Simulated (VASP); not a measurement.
# HgF2 in VASP: notebook

Runs on HgF2. Level: PBEsol. Tasks: single point.

Program: VASP 6.6.1. These are calculated values, not measurements. Logs are shortened: lines on timing, memory, paths and dates and some standing lists are left out, and cuts for length are marked.

**1. The cell of the first run**

Symmetry: Fm-3m, No. 225, cubic system. The conventional cell has a = 5.791 Å, b = 5.791 Å, c = 5.791 Å, α = 90.00°, β = 90.00°, γ = 90.00°. Within 3.3 Å of Hg (site symmetry m-3m) lie 8 F at 2.51 Å. Within 3.3 Å of F (site symmetry -43m) lie 4 Hg at 2.51 Å and 6 F at 2.90 Å.

**2. Single point, PBEsol (strained)**

INCAR

```
  PREC = Accurate
  ENCUT = 520
  EDIFF = 1E-7
  ISMEAR = 0
  SIGMA = 0.02
  LREAL = False
  LASPH = True
  NELM = 100
  ALGO = Fast
  ISIF = 2
  LWAVE = False
  LCHARG = False
  GGA = PS
  NBANDS = 20
```

KPOINTS

```
Automatic mesh
0
Gamma
  8 8 8
```

POSCAR

```
HgF2
1.0
    0.0000000000      2.8957026000      2.8957026000
    2.8957026000      0.0000000000      2.8957026000
    2.8957026000      2.8957026000      0.0000000000
Hg F
1 2
Direct
    0.0000000000      0.0000000000      0.0000000000
    0.2500000000      0.2500000000      0.2500000000
    0.7500000000      0.7500000000      0.7500000000
```

Potentials or basis: VASP PAW PBE potentials, release 64 (Hg, F).

Command:

```sh
cat potpaw_PBE.64/Hg/POTCAR potpaw_PBE.64/F/POTCAR > POTCAR
mpirun -np 1 vasp_std > vasp.out
```

OUTCAR:

```text
PREC = Accurate
   ENCUT = 520
   EDIFF = 1E-7
   ISMEAR = 0
   LREAL = False
   LASPH = True
   NELM = 100
   ISIF = 2
   GGA = PS

 ion  position               nearest neighbor table
   1  0.000  0.000  0.000-   3 2.51   3 2.51   3 2.51   2 2.51   3 2.51   2 2.51   2 2.51   2 2.51

   2  0.250  0.250  0.250-   1 2.51   1 2.51   1 2.51   1 2.51
   3  0.750  0.750  0.750-   1 2.51   1 2.51   1 2.51   1 2.51

  LATTYP: Found a face centered cubic cell.
 ALAT       =     5.7914052000

  Lattice vectors:

 A1 = (   0.0000000000,   2.8957026000,   2.8957026000)
 A2 = (   2.8957026000,   0.0000000000,   2.8957026000)
 A3 = (   2.8957026000,   2.8957026000,   0.0000000000)

Analysis of symmetry for initial positions (statically):
=====================================================================
 Subroutine PRICEL returns:
 Original cell was already a primitive cell.

 Routine SETGRP: Setting up the symmetry group for a
 face centered cubic supercell.

 Subroutine GETGRP returns: Found 48 space group operations
 (whereof 48 operations were pure point group operations)
 out of a pool of 48 trial point group operations.

The static configuration has the point symmetry O_h .

Analysis of symmetry for dynamics (positions and initial velocities):
=====================================================================
 Subroutine PRICEL returns:
 Original cell was already a primitive cell.

 Routine SETGRP: Setting up the symmetry group for a
 face centered cubic supercell.

 Subroutine GETGRP returns: Found 48 space group operations
 (whereof 48 operations were pure point group operations)
 out of a pool of 48 trial point group operations.

The dynamic configuration has the point symmetry O_h .

 Subroutine INISYM returns: Found 48 space group operations
 (whereof 48 operations are pure point group operations),
 and found     1 'primitive' translations

----------------------------------------------------------------------------------------

                                     Primitive cell

  volume of cell :      48.5615

  direct lattice vectors                    reciprocal lattice vectors
     0.000000000  2.895702600  2.895702600    -0.172669666  0.172669666  0.172669666
     2.895702600  0.000000000  2.895702600     0.172669666 -0.172669666  0.172669666
     2.895702600  2.895702600  0.000000000     0.172669666  0.172669666 -0.172669666

  length of vectors
     4.095141890  4.095141890  4.095141890     0.299072634  0.299072634  0.299072634

  position of ions in fractional coordinates (direct lattice)
     0.000000000  0.000000000  0.000000000
     0.250000000  0.250000000  0.250000000
     0.750000000  0.750000000  0.750000000

  ion indices of the primitive-cell ions
   primitive index   ion index
                 1           1
                 2           2
                 3           3

----------------------------------------------------------------------------------------

 KPOINTS: Automatic mesh

Automatic generation of k-mesh.
 Grid dimensions read from file:
 generate k-points for:    8    8    8

 Generating k-lattice:

  Cartesian coordinates                     Fractional coordinates (reciprocal lattice)
    -0.021583708  0.021583708  0.021583708     0.125000000  0.000000000  0.000000000
     0.021583708 -0.021583708  0.021583708     0.000000000  0.125000000  0.000000000
     0.021583708  0.021583708 -0.021583708     0.000000000  0.000000000  0.125000000

  Length of vectors
     0.037384079  0.037384079  0.037384079

  Shift w.r.t. Gamma in fractional coordinates (k-lattice)
     0.000000000  0.000000000  0.000000000

 Subroutine IBZKPT returns following result:
 ===========================================

 Found     29 irreducible k-points:

 Following reciprocal coordinates:
            Coordinates               Weight
  0.000000  0.000000  0.000000      1.000000
  0.125000  0.000000  0.000000      8.000000
  0.250000  0.000000  0.000000      8.000000
  0.375000  0.000000  0.000000      8.000000
  0.500000  0.000000  0.000000      4.000000
  0.125000  0.125000  0.000000      6.000000
[... 16 lines left out ...]
  0.500000  0.250000  0.125000     48.000000
 -0.375000  0.250000  0.125000     24.000000
 [... further k-points ...]
   k-points           NKPTS =     29   k-points in BZ     NKDIM =     29   number of bands    NBANDS=     20
   number of dos      NEDOS =    301   number of ions     NIONS =      3
   total plane-waves  NPLWV =  27000
   dimension x,y,z NGX =    30 NGY =   30 NGZ =   30
   dimension x,y,z NGXF=    60 NGYF=   60 NGZF=   60
   ions per type =               1   2
   NGX,Y,Z   is equivalent  to a cutoff of  12.18, 12.18, 12.18 a.u.
   NGXF,Y,Z  is equivalent  to a cutoff of  24.36, 24.36, 24.36 a.u.
 SYSTEM =  unknown system
   PREC   = accura    normal or accurate (medium, high low for compatibility)
   ISTART =      0    job   : 0-new  1-cont  2-samecut
   ICHARG =      2    charge: 1-file 2-atom 10-const
   ISPIN  =      1    spin polarized calculation?
   LNONCOLLINEAR =      F non collinear calculations
   LSORBIT =      F    spin-orbit coupling
   LASPH  =      T    aspherical Exc in radial PAW
   ENCUT  =  520.0 eV  38.22 Ry    6.18 a.u.   7.61  7.61  7.61*2*pi/ulx,y,z
   NELM   =    100;   NELMIN=  2; NELMDL= -5     # of ELM steps
   EDIFF  = 0.1E-06   stopping-criterion for ELM
   LREAL  =      F    real-space projection
   EDIFFG = 0.1E-05   stopping-criterion for IOM
   NSW    =      0    number of steps for IOM
   IBRION =     -1    ionic relax: 0-MD 1-quasi-New 2-CG
   NFREE  =      0    steps in history (QN), initial steepest desc. (CG)
   ISIF   =      2    stress and relaxation
   ISYM   =      2    0-nonsym 1-usesym 2-fastsym
   POTIM  = 0.5000    time-step for ionic-motion
   TEBEG  =    0.0;   TEEND  =   0.0 temperature during run
   PSTRESS=    0.0 pullay stress
   NELECT =      26.0000    total number of electrons
   NUPDOWN=      -1.0000    fix difference up-down
   EMIN   =  10.00;   EMAX   =-10.00  energy-range for DOS
   EFERMI =   0.00;   METHOD = LEGACY
   ISMEAR =     0;   SIGMA  =   0.02  broadening in eV -4-tet -1-fermi 0-gaus
   EFERMI_NEDOS =   21; number of points for ismear=-14 and -15
   IALGO  =     68    algorithm
   IMIX   =      4    mixing-type and parameters
     AMIX     =   0.40;   BMIX     =  1.00
     AMIX_MAG =   1.60;   BMIX_MAG =  1.00
  volume/ion in A,a.u.               =      16.19       109.24
  Fermi-wavevector in a.u.,A,eV,Ry     =   1.329338  2.512084 24.043382  1.767139
  Thomas-Fermi vector in A             =   2.458508
   LORBIT       =      0    0 simple, 1 ext, 2 COOP (PROOUT), +10 PAW based schemes
   GGA     = PS    functional components
   LHFCALC =     F    Hartree Fock is set to
   AEXX    =    0.0000 exact exchange contribution
   IVDW    =     0    specifies the selected vdW correction
   LEPSILON=     F    determine dielectric tensor
   LRPA    =     F    only Hartree local field effects (RPA)
 non-spin polarized calculation
 RMM-DIIS sequential band-by-band and
 Gauss-broadening in eV      SIGMA  =   0.02
  energy-cutoff  :      520.00
  volume of cell :       48.56
 maximum number of plane-waves:      1325
   NGX = 15   NGY = 15   NGZ = 15

 number of electron      25.9999972 magnetization

 Free energy of the ion-electron system (eV)
  ---------------------------------------------------
  ext. energy  EPLUGINS =         0.00000000
  ---------------------------------------------------
  free energy    TOTEN  =        -8.48239569 eV

  energy without entropy =       -8.48239569  energy(sigma->0) =       -8.48239569

 E-fermi :  -2.1958     XC(G=0):  -9.7773

 val. band max:       -2.2886995637   @ k =  -0.2500   0.5000   0.2500
 cond. band min:      -1.5921998338   @ k =   0.0000   0.0000   0.0000
 fundamental gap:      0.6964997299
 Fermi energy:        -2.1957908757

 k-point     1 :       0.0000    0.0000    0.0000
  band No.  band energies     occupation
      1     -22.4274      2.00000
      2     -21.7740      2.00000
      3      -6.7069      2.00000
      4      -6.7069      2.00000
      5      -6.7069      2.00000
      6      -5.4383      2.00000
[... 12 lines left out ...]
     19      16.6204      0.00000
     20      16.6204      0.00000

 k-point     2 :       0.1250    0.0000    0.0000
  band No.  band energies     occupation
      1     -22.3978      2.00000
      2     -21.7983      2.00000
      3      -6.6517      2.00000
      4      -6.6517      2.00000
      5      -6.5628      2.00000
      6      -5.4602      2.00000
[... 12 lines left out ...]
     19      16.0350      0.00000
     20      16.0350      0.00000

 k-point     3 :       0.2500    0.0000    0.0000
  band No.  band energies     occupation
      1     -22.3150      2.00000
      2     -21.8664      2.00000
      3      -6.5223      2.00000
      4      -6.5223      2.00000
      5      -6.1622      2.00000
      6      -5.4813      2.00000
[... 12 lines left out ...]
     19      15.2754      0.00000
     20      15.2754      0.00000

 k-point     4 :       0.3750    0.0000    0.0000
  band No.  band energies     occupation
      1     -22.2022      2.00000
      2     -21.9623      2.00000
      3      -6.4116      2.00000
      4      -6.4116      2.00000
      5      -5.6103      2.00000
      6      -5.4274      2.00000
[... 12 lines left out ...]
     19      14.8317      0.00000
     20      14.8317      0.00000

 k-point     5 :       0.5000    0.0000    0.0000
  band No.  band energies     occupation
      1     -22.1013      2.00000
      2     -22.0560      2.00000
      3      -6.3764      2.00000
      4      -6.3764      2.00000
      5      -5.3672      2.00000
      6      -5.3672      2.00000
[... 12 lines left out ...]
     19      14.7010      0.00000
     20      14.7010      0.00000
[... 353 lines left out ...]
      6      -5.3217      2.00000
[... 12 lines left out ...]
     19      15.5392      0.00000
     20      17.2712      0.00000

 k-point    22 :       0.3750    0.2500    0.1250
  band No.  band energies     occupation
      1     -22.2574      2.00000
      2     -21.9095      2.00000
      3      -6.3906      2.00000
      4      -6.3519      2.00000
      5      -5.9015      2.00000
      6      -5.8142      2.00000
[... 12 lines left out ...]
     19      15.7559      0.00000
     20      17.3842      0.00000

 k-point    23 :       0.5000    0.2500    0.1250
  band No.  band energies     occupation
      1     -22.1670      2.00000
      2     -21.9842      2.00000
      3      -6.2982      2.00000
      4      -6.2039      2.00000
      5      -5.8208      2.00000
      6      -5.5351      2.00000
[... 12 lines left out ...]
     19      15.2298      0.00000
     20      17.5356      0.00000

 k-point    24 :      -0.3750    0.2500    0.1250
  band No.  band energies     occupation
      1     -22.0838      2.00000
      2     -22.0611      2.00000
      3      -6.2642      2.00000
      4      -6.1669      2.00000
      5      -5.7023      2.00000
      6      -5.5126      2.00000
[... 12 lines left out ...]
     19      15.0612      0.00000
     20      17.6682      0.00000

 [... further k-points ...]
[... 5 lines left out ...]
  --------------------------------------------------------------------------------------
  -------------------------------------------------------------------------------------
  Total       -2.8737313     -2.8737313     -2.8737313     -0.0000000      0.0000000      0.0000000
  in kB      -94.8123410    -94.8123410    -94.8123410     -0.0000000      0.0000000      0.0000000
  external PRESSURE =     -94.8123410 kB  Pullay stress =       0.0000000 kB

 VOLUME and BASIS-vectors are now :
 -----------------------------------------------------------------------------
  energy-cutoff  :      520.00
  volume of cell :       48.56
      direct lattice vectors                 reciprocal lattice vectors
     0.000000000  2.895702600  2.895702600    -0.172669666  0.172669666  0.172669666
     2.895702600  0.000000000  2.895702600     0.172669666 -0.172669666  0.172669666
     2.895702600  2.895702600  0.000000000     0.172669666  0.172669666 -0.172669666

 POSITION                                       TOTAL-FORCE (eV/Angst)
 -----------------------------------------------------------------------------------
      0.00000      0.00000      0.00000        -0.000000     -0.000000     -0.000000
      1.44785      1.44785      1.44785        -0.000000     -0.000000      0.000000
      4.34355      4.34355      4.34355         0.000000      0.000000      0.000000
 -----------------------------------------------------------------------------------
    total drift:                                0.000000     -0.000000      0.000000

  FREE ENERGIE OF THE ION-ELECTRON SYSTEM (eV)
  ---------------------------------------------------
  free  energy   TOTEN  =        -8.4823956870 eV

  energy  without entropy=       -8.4823956870  energy(sigma->0) =       -8.48239569
```

Run time: 18 s. Hardware: 1 thread of AMD EPYC 9R14 (Zen 4), shared host; peak memory 0.15 GiB.

What came out:

```yaml
Free_energy: -8.4824 eV
Pressure: -9.5 GPa
Band_gap_on_the_k_mesh: 0.70 eV (least direct gap 0.76 eV)
```

Caveat: the cell differs from its parent crystal (strained); the cell stands under tension; semilocal functionals underestimate gaps; the PAW data sets were made with another functional, which shifts forces and pressure a little; spin-orbit coupling is left out, which moves the levels of the heavy elements.

(Part 1 of 2 ends here.)
